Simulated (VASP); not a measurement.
# LaAs (Fm-3m) in VASP: single point with LDA

Aim: the single point of LaAs with LDA.

Everything below comes from runs of VASP 6.6.1. Logs are shortened: lines on timing, memory, paths and dates and some standing lists are left out, and cuts for length are marked.

## Step 1: The cell of the first run

The structure is cubic, space group Fm-3m (No. 225). The conventional cell has a = 5.078 Å, b = 5.078 Å, c = 5.078 Å, α = 90.00°, β = 90.00°, γ = 90.00°. Within 3.4 Å of La (site symmetry m-3m) lie 6 As at 2.54 Å. As (site symmetry m-3m) has 6 La at 2.54 Å within 3.4 Å.

## Step 2: Single point, LDA

INCAR

```
SYSTEM = LaAs
PREC     = Accurate       ! precision mode
ENCUT    = 500            ! plane-wave cutoff, eV
EDIFF    = 1E-6           ! SCF threshold, eV
ISMEAR   = -1             ! smearing method
SIGMA    = 0.05           ! smearing width, eV
LREAL    = .False.        ! projectors in reciprocal space
LASPH    = .True.         ! aspherical terms in the spheres
NELM     = 200            ! most SCF steps
ALGO     = Normal         ! electronic algorithm
ISIF     = 2              ! what is computed and relaxed
LWAVE    = .False.        ! write WAVECAR
LCHARG   = .False.        ! write CHGCAR
NBANDS   = 15             ! bands
GGA_COMPAT= .False.      
LMAXMIX  = 6              ! l up to which the mixer works
```

KPOINTS

```
Automatic mesh
0
Gamma
  10 10 10
  0 0 0
```

POSCAR

```
LaAs
1.0
    0.0000000000      2.5391459303      2.5391459303
    2.5391459303      0.0000000000      2.5391459303
    2.5391459303      2.5391459303      0.0000000000
La As
1 1
Direct
    0.0000000000      0.0000000000      0.0000000000
    0.5000000000      0.5000000000      0.5000000000
```

Potentials or basis: VASP PAW LDA potentials, release 64 (La, As).

The run is started by

```sh
$ cat potpaw_LDA.64/La/POTCAR potpaw_LDA.64/As/POTCAR > POTCAR
$ mpirun -np 1 vasp_std > vasp.out
```

OUTCAR:

```text
SYSTEM = LaAs
   PREC = Accurate
   ENCUT = 500
   EDIFF = 1E-6
   ISMEAR = -1
   LREAL = .False.
   LASPH = .True.
   NELM = 200
   ISIF = 2

 ion  position               nearest neighbor table
   1  0.000  0.000  0.000-   2 2.54   2 2.54   2 2.54   2 2.54   2 2.54   2 2.54
   2  0.500  0.500  0.500-   1 2.54   1 2.54   1 2.54   1 2.54   1 2.54   1 2.54

  LATTYP: Found a face centered cubic cell.
 ALAT       =     5.0782918606

  Lattice vectors:

 A1 = (   0.0000000000,   2.5391459303,   2.5391459303)
 A2 = (   2.5391459303,   0.0000000000,   2.5391459303)
 A3 = (   2.5391459303,   2.5391459303,   0.0000000000)

Analysis of symmetry for initial positions (statically):
=====================================================================
 Subroutine PRICEL returns:
 Original cell was already a primitive cell.

 Routine SETGRP: Setting up the symmetry group for a
 face centered cubic supercell.

 Subroutine GETGRP returns: Found 48 space group operations
 (whereof 48 operations were pure point group operations)
 out of a pool of 48 trial point group operations.

The static configuration has the point symmetry O_h .

Analysis of symmetry for dynamics (positions and initial velocities):
=====================================================================
 Subroutine PRICEL returns:
 Original cell was already a primitive cell.

 Routine SETGRP: Setting up the symmetry group for a
 face centered cubic supercell.

 Subroutine GETGRP returns: Found 48 space group operations
 (whereof 48 operations were pure point group operations)
 out of a pool of 48 trial point group operations.

The dynamic configuration has the point symmetry O_h .

 Subroutine INISYM returns: Found 48 space group operations
 (whereof 48 operations are pure point group operations),
 and found     1 'primitive' translations

----------------------------------------------------------------------------------------

                                     Primitive cell

  volume of cell :      32.7411

  direct lattice vectors                    reciprocal lattice vectors
     0.000000000  2.539145930  2.539145930    -0.196916606  0.196916606  0.196916606
     2.539145930  0.000000000  2.539145930     0.196916606 -0.196916606  0.196916606
     2.539145930  2.539145930  0.000000000     0.196916606  0.196916606 -0.196916606

  length of vectors
[... 84 lines left out ...]
   EDIFFG = 0.1E-04   stopping-criterion for IOM
   NSW    =      0    number of steps for IOM
   IBRION =     -1    ionic relax: 0-MD 1-quasi-New 2-CG
   NFREE  =      0    steps in history (QN), initial steepest desc. (CG)
   ISIF   =      2    stress and relaxation
   ISYM   =      2    0-nonsym 1-usesym 2-fastsym
   POTIM  = 0.5000    time-step for ionic-motion
   TEBEG  =    0.0;   TEEND  =   0.0 temperature during run
   PSTRESS=    0.0 pullay stress
   NELECT =      16.0000    total number of electrons
   NUPDOWN=      -1.0000    fix difference up-down
   EMIN   =  10.00;   EMAX   =-10.00  energy-range for DOS
   EFERMI =   0.00;   METHOD = LEGACY
   ISMEAR =    -1;   SIGMA  =   0.05  broadening in eV -4-tet -1-fermi 0-gaus
   EFERMI_NEDOS =   21; number of points for ismear=-14 and -15
   IALGO  =     38    algorithm
   IMIX   =      4    mixing-type and parameters
     AMIX     =   0.40;   BMIX     =  1.00
     AMIX_MAG =   1.60;   BMIX_MAG =  1.00
  volume/ion in A,a.u.               =      16.37       110.47
  Fermi-wavevector in a.u.,A,eV,Ry     =   1.289488  2.436778 22.623471  1.662778
  Thomas-Fermi vector in A             =   2.421377
   LORBIT       =      0    0 simple, 1 ext, 2 COOP (PROOUT), +10 PAW based schemes
   GGA     = CA    functional components
   LHFCALC =     F    Hartree Fock is set to
   AEXX    =    0.0000 exact exchange contribution
   IVDW    =     0    specifies the selected vdW correction
   LEPSILON=     F    determine dielectric tensor
   LRPA    =     F    only Hartree local field effects (RPA)
 non-spin polarized calculation
  energy-cutoff  :      500.00
  volume of cell :       32.74
 maximum number of plane-waves:       869
 NGX is ok and might be reduce to    28
   NGX = 13   NGY = 13   NGZ = 13

 number of electron      15.9999999 magnetization

 Free energy of the ion-electron system (eV)
  ---------------------------------------------------
  ext. energy  EPLUGINS =         0.00000000
  ---------------------------------------------------
  free energy    TOTEN  =        -8.82963587 eV

  energy without entropy =       -8.81874492  energy(sigma->0) =       -8.82419039

 E-fermi :  13.1344     XC(G=0): -12.4875

 val. band max:       13.1303985951   @ k =   0.4000   0.2000   0.0000
 cond. band min:      13.1639256810   @ k =  -0.4000   0.4000   0.1000
 fundamental gap:      0.0335270859
 Fermi energy:        13.1344306021

 k-point     1 :       0.0000    0.0000    0.0000
  band No.  band energies     occupation
      1     -18.3894      2.00000
      2      -1.4168      2.00000
      3      -1.4168      2.00000
      4      -1.4168      2.00000
      5       1.9005      2.00000
      6      12.6862      1.99974
      7      12.6862      1.99974
      8      12.6862      1.99974
      9      13.6662      0.00005
     10      13.6662      0.00005
     11      13.6662      0.00005
     12      15.6087      0.00000
     13      15.7675      0.00000
     14      15.7675      0.00000
[... 401 lines left out ...]
      2      -4.0148      2.00000
      3      -2.4036      2.00000
      4      -2.2634      2.00000
      5       2.5039      2.00000
      6      10.8806      2.00000
      7      11.6635      2.00000
      8      12.5765      1.99997
      9      13.0803      1.49398
     10      16.6930      0.00000
     11      16.8370      0.00000
     12      16.9688      0.00000
     13      17.1049      0.00000
     14      17.5472      0.00000
     15      17.9184      0.00000

 [... further k-points ...]
[... 5 lines left out ...]
  --------------------------------------------------------------------------------------
  -------------------------------------------------------------------------------------
  Total       22.0990459     22.0990459     22.0990459      0.0000000      0.0000000      0.0000000
  in kB     1081.4118573   1081.4118573   1081.4118573      0.0000000      0.0000000      0.0000000
  external PRESSURE =    1081.4118573 kB  Pullay stress =       0.0000000 kB

 VOLUME and BASIS-vectors are now :
 -----------------------------------------------------------------------------
  energy-cutoff  :      500.00
  volume of cell :       32.74
      direct lattice vectors                 reciprocal lattice vectors
     0.000000000  2.539145930  2.539145930    -0.196916606  0.196916606  0.196916606
     2.539145930  0.000000000  2.539145930     0.196916606 -0.196916606  0.196916606
     2.539145930  2.539145930  0.000000000     0.196916606  0.196916606 -0.196916606

 POSITION                                       TOTAL-FORCE (eV/Angst)
 -----------------------------------------------------------------------------------
      0.00000      0.00000      0.00000         0.000000      0.000000     -0.000000
      2.53915      2.53915      2.53915        -0.000000     -0.000000      0.000000
 -----------------------------------------------------------------------------------
    total drift:                               -0.000000      0.000000      0.000000

  FREE ENERGIE OF THE ION-ELECTRON SYSTEM (eV)
  ---------------------------------------------------
  free  energy   TOTEN  =        -8.8296358699 eV

  energy  without entropy=       -8.8187449180  energy(sigma->0) =       -8.82419039
```

stdout:

```text
POSCAR found type information on POSCAR LaAs
 POSCAR found :  2 types and       2 ions
 scaLAPACK will be used
 LDA part: xc-table for (Slater(with rela. corr.)+CA(PZ))
 , standard interpolation
 POSCAR, INCAR and KPOINTS ok, starting setup
 FFT: planning ... GRIDC
 FFT: planning ... GRID_SOFT
 FFT: planning ... GRID
 WAVECAR not read
 entering main loop
```

Run time: 22 s. Hardware: 1 thread of Intel Xeon Platinum 8488C (Sapphire Rapids), shared host; peak memory 0.17 GiB.

Results:

```yaml
Free_energy: -8.8296 eV
Pressure: 108.1 GPa
Band_gap_on_the_k_mesh: zero (bands 8 and 9 overlap by 1.45 eV)
```

Levels at points of the mesh, in eV from the Fermi level:
```csv
k point,band 6,band 7,band 8,band 9,band 10,band 11
"(0.00, 0.00, 0.00)",-0.45,-0.45,-0.45,0.53,0.53,0.53
"(0.50, 0.00, 0.00)",-5.28,-3.94,-3.94,2.71,3.31,3.31
"(0.50, 0.50, 0.00)",-2.75,0.47,0.47,1.24,3.69,3.86
```

Caveat: spin-orbit coupling is left out, which moves the levels of the heavy elements.
